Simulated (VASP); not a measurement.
# Li (I4/mmm) in VASP: further runs, part 2 of 2

VASP 6.6.1. Earlier steps stand in the parts before.

## Step 4: Single point, PBEsol

This run uses another cell than the first one, of 21.39 Å³/atom, 1.031 times its volume.

File INCAR:

```
  PREC = Accurate
  ENCUT = 520
  EDIFF = 1E-7
  ISMEAR = -1
  SIGMA = 0.05
  LREAL = False
  LASPH = True
  NELM = 100
  ALGO = Fast
  ISIF = 2
  LWAVE = False
  LCHARG = False
  GGA = PS
  NBANDS = 8
```

File KPOINTS:

```
regular mesh
0
Gamma
  9 9 9
```

File POSCAR:

```
Li
1.0
   -1.7546500000      1.7546500000      1.7371035000
    1.7546500000     -1.7546500000      1.7371035000
    1.7546500000      1.7546500000     -1.7371035000
Li
1
Direct
    0.0000000000      0.0000000000      0.0000000000
```

Potentials or basis: VASP PAW PBE potentials, release 64 (Li_sv).

The run is started by

```console
cat potpaw_PBE.64/Li_sv/POTCAR > POTCAR
mpirun -np 1 vasp_std > vasp.out
```

OUTCAR:

```text
PREC = Accurate
   ENCUT = 520
   EDIFF = 1E-7
   ISMEAR = -1
   LREAL = False
   LASPH = True
   NELM = 100
   ISIF = 2
   GGA = PS

 ion  position               nearest neighbor table
   1  0.000  0.000  0.000-

  LATTYP: Found a body centered tetragonal cell.
 ALAT       =     3.5093000000
 C/A-ratio  =     0.9900000000

  Lattice vectors:

 A1 = (  -1.7546500000,   1.7546500000,   1.7371035000)
 A2 = (   1.7546500000,  -1.7546500000,   1.7371035000)
 A3 = (   1.7546500000,   1.7546500000,  -1.7371035000)

Analysis of symmetry for initial positions (statically):
=====================================================================
 Subroutine PRICEL returns:
 Original cell was already a primitive cell.

 Routine SETGRP: Setting up the symmetry group for a
 body centered tetragonal supercell.

 Subroutine GETGRP returns: Found 16 space group operations
 (whereof 16 operations were pure point group operations)
 out of a pool of 16 trial point group operations.

The static configuration has the point symmetry D_4h.

Analysis of symmetry for dynamics (positions and initial velocities):
=====================================================================
 Subroutine PRICEL returns:
 Original cell was already a primitive cell.

 Routine SETGRP: Setting up the symmetry group for a
 body centered tetragonal supercell.

 Subroutine GETGRP returns: Found 16 space group operations
 (whereof 16 operations were pure point group operations)
 out of a pool of 16 trial point group operations.

The dynamic configuration has the point symmetry D_4h.

 Subroutine INISYM returns: Found 16 space group operations
 (whereof 16 operations are pure point group operations),
 and found     1 'primitive' translations

----------------------------------------------------------------------------------------

                                     Primitive cell

  volume of cell :      21.3928

  direct lattice vectors                    reciprocal lattice vectors
    -1.754650000  1.754650000  1.737103500     0.000000000  0.284957114  0.287835469
     1.754650000 -1.754650000  1.737103500     0.284957114  0.000000000  0.287835469
     1.754650000  1.754650000 -1.737103500     0.284957114  0.284957114  0.000000000

  length of vectors
     3.029046354  3.029046354  3.029046354     0.405030633  0.405030633  0.402990215

  position of ions in fractional coordinates (direct lattice)
     0.000000000  0.000000000  0.000000000

  ion indices of the primitive-cell ions
   primitive index   ion index
                 1           1

----------------------------------------------------------------------------------------

 KPOINTS: regular mesh

Automatic generation of k-mesh.
 Grid dimensions read from file:
 generate k-points for:    9    9    9

 Generating k-lattice:

  Cartesian coordinates                     Fractional coordinates (reciprocal lattice)
     0.000000000  0.031661902  0.031981719     0.111111111  0.000000000  0.000000000
     0.031661902  0.000000000  0.031981719     0.000000000  0.111111111  0.000000000
     0.031661902  0.031661902  0.000000000     0.000000000  0.000000000  0.111111111

  Length of vectors
     0.045003404  0.045003404  0.044776691

  Shift w.r.t. Gamma in fractional coordinates (k-lattice)
     0.000000000  0.000000000  0.000000000

 Subroutine IBZKPT returns following result:
 ===========================================

 Found     75 irreducible k-points:

 Following reciprocal coordinates:
            Coordinates               Weight
  0.000000  0.000000  0.000000      1.000000
  0.111111  0.000000 -0.000000      8.000000
  0.222222  0.000000 -0.000000      8.000000
  0.333333  0.000000  0.000000      8.000000
  0.444444  0.000000 -0.000000      8.000000
  0.111111  0.111111 -0.000000      8.000000
[... 16 lines left out ...]
 -0.333333  0.333333  0.000000      4.000000
  0.444444  0.444444 -0.000000      8.000000
 [... further k-points ...]
   k-points           NKPTS =     75   k-points in BZ     NKDIM =     75   number of bands    NBANDS=      8
   number of dos      NEDOS =    301   number of ions     NIONS =      1
   total plane-waves  NPLWV =  13824
   dimension x,y,z NGX =    24 NGY =   24 NGZ =   24
   dimension x,y,z NGXF=    48 NGYF=   48 NGZF=   48
   ions per type =               1
   NGX,Y,Z   is equivalent  to a cutoff of  13.17, 13.17, 13.17 a.u.
   NGXF,Y,Z  is equivalent  to a cutoff of  26.34, 26.34, 26.34 a.u.
 SYSTEM =  unknown system
   PREC   = accura    normal or accurate (medium, high low for compatibility)
   ISTART =      0    job   : 0-new  1-cont  2-samecut
   ICHARG =      2    charge: 1-file 2-atom 10-const
   ISPIN  =      1    spin polarized calculation?
   LNONCOLLINEAR =      F non collinear calculations
   LSORBIT =      F    spin-orbit coupling
   LASPH  =      T    aspherical Exc in radial PAW
   ENCUT  =  520.0 eV  38.22 Ry    6.18 a.u.   5.63  5.63  5.63*2*pi/ulx,y,z
   NELM   =    100;   NELMIN=  2; NELMDL= -5     # of ELM steps
   EDIFF  = 0.1E-06   stopping-criterion for ELM
   LREAL  =      F    real-space projection
   EDIFFG = 0.1E-05   stopping-criterion for IOM
   NSW    =      0    number of steps for IOM
   IBRION =     -1    ionic relax: 0-MD 1-quasi-New 2-CG
   NFREE  =      0    steps in history (QN), initial steepest desc. (CG)
   ISIF   =      2    stress and relaxation
   ISYM   =      2    0-nonsym 1-usesym 2-fastsym
   POTIM  = 0.5000    time-step for ionic-motion
   TEBEG  =    0.0;   TEEND  =   0.0 temperature during run
   PSTRESS=    0.0 pullay stress
   NELECT =       3.0000    total number of electrons
   NUPDOWN=      -1.0000    fix difference up-down
   EMIN   =  10.00;   EMAX   =-10.00  energy-range for DOS
   EFERMI =   0.00;   METHOD = LEGACY
   ISMEAR =    -1;   SIGMA  =   0.05  broadening in eV -4-tet -1-fermi 0-gaus
   EFERMI_NEDOS =   21; number of points for ismear=-14 and -15
   IALGO  =     68    algorithm
   IMIX   =      4    mixing-type and parameters
     AMIX     =   0.40;   BMIX     =  1.00
     AMIX_MAG =   1.60;   BMIX_MAG =  1.00
  volume/ion in A,a.u.               =      21.39       144.37
  Fermi-wavevector in a.u.,A,eV,Ry     =   0.850537  1.607281  9.842625  0.723413
  Thomas-Fermi vector in A             =   1.966529
   LORBIT       =      0    0 simple, 1 ext, 2 COOP (PROOUT), +10 PAW based schemes
   GGA     = PS    functional components
   LHFCALC =     F    Hartree Fock is set to
   AEXX    =    0.0000 exact exchange contribution
   IVDW    =     0    specifies the selected vdW correction
   LEPSILON=     F    determine dielectric tensor
   LRPA    =     F    only Hartree local field effects (RPA)
 non-spin polarized calculation
 RMM-DIIS sequential band-by-band and
  energy-cutoff  :      520.00
  volume of cell :       21.39
 maximum number of plane-waves:       603
   NGX = 11   NGY = 11   NGZ = 11

 number of electron       2.9999990 magnetization

 Free energy of the ion-electron system (eV)
  ---------------------------------------------------
  ext. energy  EPLUGINS =         0.00000000
  ---------------------------------------------------
  free energy    TOTEN  =        -1.96886876 eV

  energy without entropy =       -1.96388995  energy(sigma->0) =       -1.96637935

 E-fermi :   0.4648     XC(G=0):  -6.8875

 val. band max:        0.4525789061   @ k =  -0.2222  -0.3333   0.1111
 cond. band min:       0.6478734639   @ k =  -0.4444   0.4444   0.1111
 fundamental gap:      0.1952945579
 Fermi energy:         0.4648093066

 k-point     1 :       0.0000    0.0000    0.0000
  band No.  band energies     occupation
      1     -45.5252      2.00000
      2      -3.0034      2.00000
      3      14.5454      0.00000
      4      14.5455      0.00000
      5      14.6024      0.00000
      6      19.0193      0.00000
      7      19.2548      0.00000
      8      19.2548      0.00000
[... 243 lines left out ...]
 k-point    24 :       0.4444    0.4444   -0.0000
  band No.  band energies     occupation
      1     -45.5081      2.00000
      2       0.9327      0.00017
      3       3.5743      0.00000
      4       9.3708      0.00000
      5      11.0800      0.00000
      6      15.8167      0.00000
      7      17.5685      0.00000
      8      22.2173      0.00000

 [... further k-points ...]
[... 5 lines left out ...]
  --------------------------------------------------------------------------------------
  -------------------------------------------------------------------------------------
  Total       -0.0951241     -0.0951241     -0.1168446      0.0000000      0.0000000      0.0000000
  in kB       -7.1241754     -7.1241754     -8.7508963      0.0000000      0.0000000      0.0000000
  external PRESSURE =      -7.6664157 kB  Pullay stress =       0.0000000 kB

 VOLUME and BASIS-vectors are now :
 -----------------------------------------------------------------------------
  energy-cutoff  :      520.00
  volume of cell :       21.39
      direct lattice vectors                 reciprocal lattice vectors
    -1.754650000  1.754650000  1.737103500     0.000000000  0.284957114  0.287835469
     1.754650000 -1.754650000  1.737103500     0.284957114  0.000000000  0.287835469
     1.754650000  1.754650000 -1.737103500     0.284957114  0.284957114  0.000000000

 POSITION                                       TOTAL-FORCE (eV/Angst)
 -----------------------------------------------------------------------------------
      0.00000      0.00000      0.00000        -0.000000     -0.000000      0.000000
 -----------------------------------------------------------------------------------
    total drift:                               -0.000000      0.000000      0.000000

  FREE ENERGIE OF THE ION-ELECTRON SYSTEM (eV)
  ---------------------------------------------------
  free  energy   TOTEN  =        -1.9688687580 eV

  energy  without entropy=       -1.9638899495  energy(sigma->0) =       -1.96637935
```

Wall time 6.3 s (1 thread of Intel Xeon 6975P-C (Granite Rapids), shared host); peak memory 0.13 GiB.

What came out:

```
Free energy            : -1.9689 eV
Band gap on the k mesh : none (metal or under the smearing width)
```

Levels at points of the mesh, in eV from the Fermi level:
```csv
k point,band 1,band 2,band 3,band 4,band 5,band 6,band 7
"(0.00, 0.00, 0.00)",-45.99,-3.47,14.08,14.08,14.14,18.55,18.79
```

Caveat: the cutoff is under 1.25 times the usual one of these potentials, so pressure, stress and relaxed cells hold a basis-set (Pulay) error; the PAW data sets were made with another functional, which shifts forces and pressure a little.

## Step 5: Single point, PBEsol

This run uses another cell than the first one, of 21.82 Å³/atom, 1.052 times its volume.

File INCAR:

```
ALGO = Normal ; EDIFF = 1E-6
ENCUT = 520 ; GGA = PS
ISIF = 2 ; ISMEAR = -1
LASPH = True ; LCHARG = False
LREAL = False ; LWAVE = False
NBANDS = 8 ; NELM = 80
PREC = Accurate ; SIGMA = 0.05
```

File KPOINTS:

```
k-points
0
Gamma
  9 9 9
```

File POSCAR:

```
Li
1.0
   -1.7546500000      1.7546500000      1.7721965000
    1.7546500000     -1.7546500000      1.7721965000
    1.7546500000      1.7546500000     -1.7721965000
Li
1
Direct
    0.0000000000      0.0000000000      0.0000000000
```

The run is started by

```console
cat potpaw_PBE.64/Li_sv/POTCAR > POTCAR
mpirun -np 1 vasp_std > vasp.out
```

Run time: 3.7 s. Hardware: 1 thread of Intel Xeon 6975P-C (Granite Rapids), shared host; peak memory 0.12 GiB.

It converged, with:

* Free energy: -1.9668 eV
* Band gap on the k mesh: none (metal or under the smearing width)

Levels at points of the mesh, in eV from the Fermi level:
| k point | band 1 | band 2 | band 3 | band 4 | band 5 | band 6 |
| --- | --- | --- | --- | --- | --- | --- |
| (0.00, 0.00, 0.00) | -46.02 | -3.44 | 13.87 | 13.92 | 13.92 | 18.40 |

Caveat: the cutoff is under 1.25 times the usual one of these potentials, so pressure, stress and relaxed cells hold a basis-set (Pulay) error; the PAW data sets were made with another functional, which shifts forces and pressure a little.

## Step 6: Single point, PBEsol

This run uses another cell than the first one, of 22.04 Å³/atom, 1.062 times its volume.

File INCAR:

```
SYSTEM = Li
ALGO     = Normal         ! electronic algorithm
EDIFF    = 1E-6           ! SCF threshold, eV
ENCUT    = 520            ! plane-wave cutoff, eV
GGA      = PS             ! functional
ISIF     = 2              ! what is computed and relaxed
ISMEAR   = -1             ! smearing method
LASPH    = .TRUE.         ! aspherical terms in the spheres
LCHARG   = .FALSE.        ! write CHGCAR
LREAL    = .FALSE.        ! projectors in reciprocal space
LWAVE    = .FALSE.        ! write WAVECAR
NBANDS   = 8              ! bands
NELM     = 60             ! most SCF steps
PREC     = Accurate       ! precision mode
SIGMA    = 0.05           ! smearing width, eV
```

File KPOINTS:

```
k-points
0
G
  9 9 9
  0 0 0
```

File POSCAR:

```
Li
1.0
   -1.7546500000      1.7546500000      1.7897430000
    1.7546500000     -1.7546500000      1.7897430000
    1.7546500000      1.7546500000     -1.7897430000
Li
1
Direct
    0.0000000000      0.0000000000      0.0000000000
```

Potentials or basis: VASP PAW PBE potentials, release 64 (Li_sv).

The run is started by

```console
cat potpaw_PBE.64/Li_sv/POTCAR > POTCAR
mpirun -np 1 vasp_std > vasp.out
```

It took 3.7 s on 1 thread of Intel Xeon 6975P-C (Granite Rapids), shared host; peak memory 0.13 GiB.

It converged, with:

| Property | Result |
| --- | --- |
| Free energy | -1.9657 eV |
| Band gap on the k mesh | none (metal or under the smearing width) |

Levels at points of the mesh, in eV from the Fermi level:
```csv
k point,band 1,band 2,band 3,band 4,band 5,band 6,band 7
"(0.00, 0.00, 0.00)",-46.05,-3.43,13.74,13.83,13.83,18.20,18.20
```

Caveat: the cutoff is under 1.25 times the usual one of these potentials, so pressure, stress and relaxed cells hold a basis-set (Pulay) error; the PAW data sets were made with another functional, which shifts forces and pressure a little.

## Step 7: The runs side by side

| cell | gap on the mesh (eV) |
| --- | --- |
| I4/mmm, 20.74 Å³/atom | none |
| I4/mmm, 21.18 Å³/atom | none |
| I4/mmm, 21.39 Å³/atom | none |
| I4/mmm, 21.82 Å³/atom | none |
| I4/mmm, 22.04 Å³/atom | none |

Alike in all rows: task single point; level PBEsol; potentials or basis VASP PAW PBE potentials, release 64 (Li_sv); no spin polarisation; k mesh 9 × 9 × 9; cutoff (eV) 520; smearing fermi-dirac 0.05 eV.

Every run on the cell as given and a fine mesh finds a metal.

Caveats: the cutoff is under 1.25 times the usual one of these potentials, so pressure, stress and relaxed cells hold a basis-set (Pulay) error; the PAW data sets were made with another functional, which shifts forces and pressure a little.

Absolute energies hang on the potentials; compare differences alone.
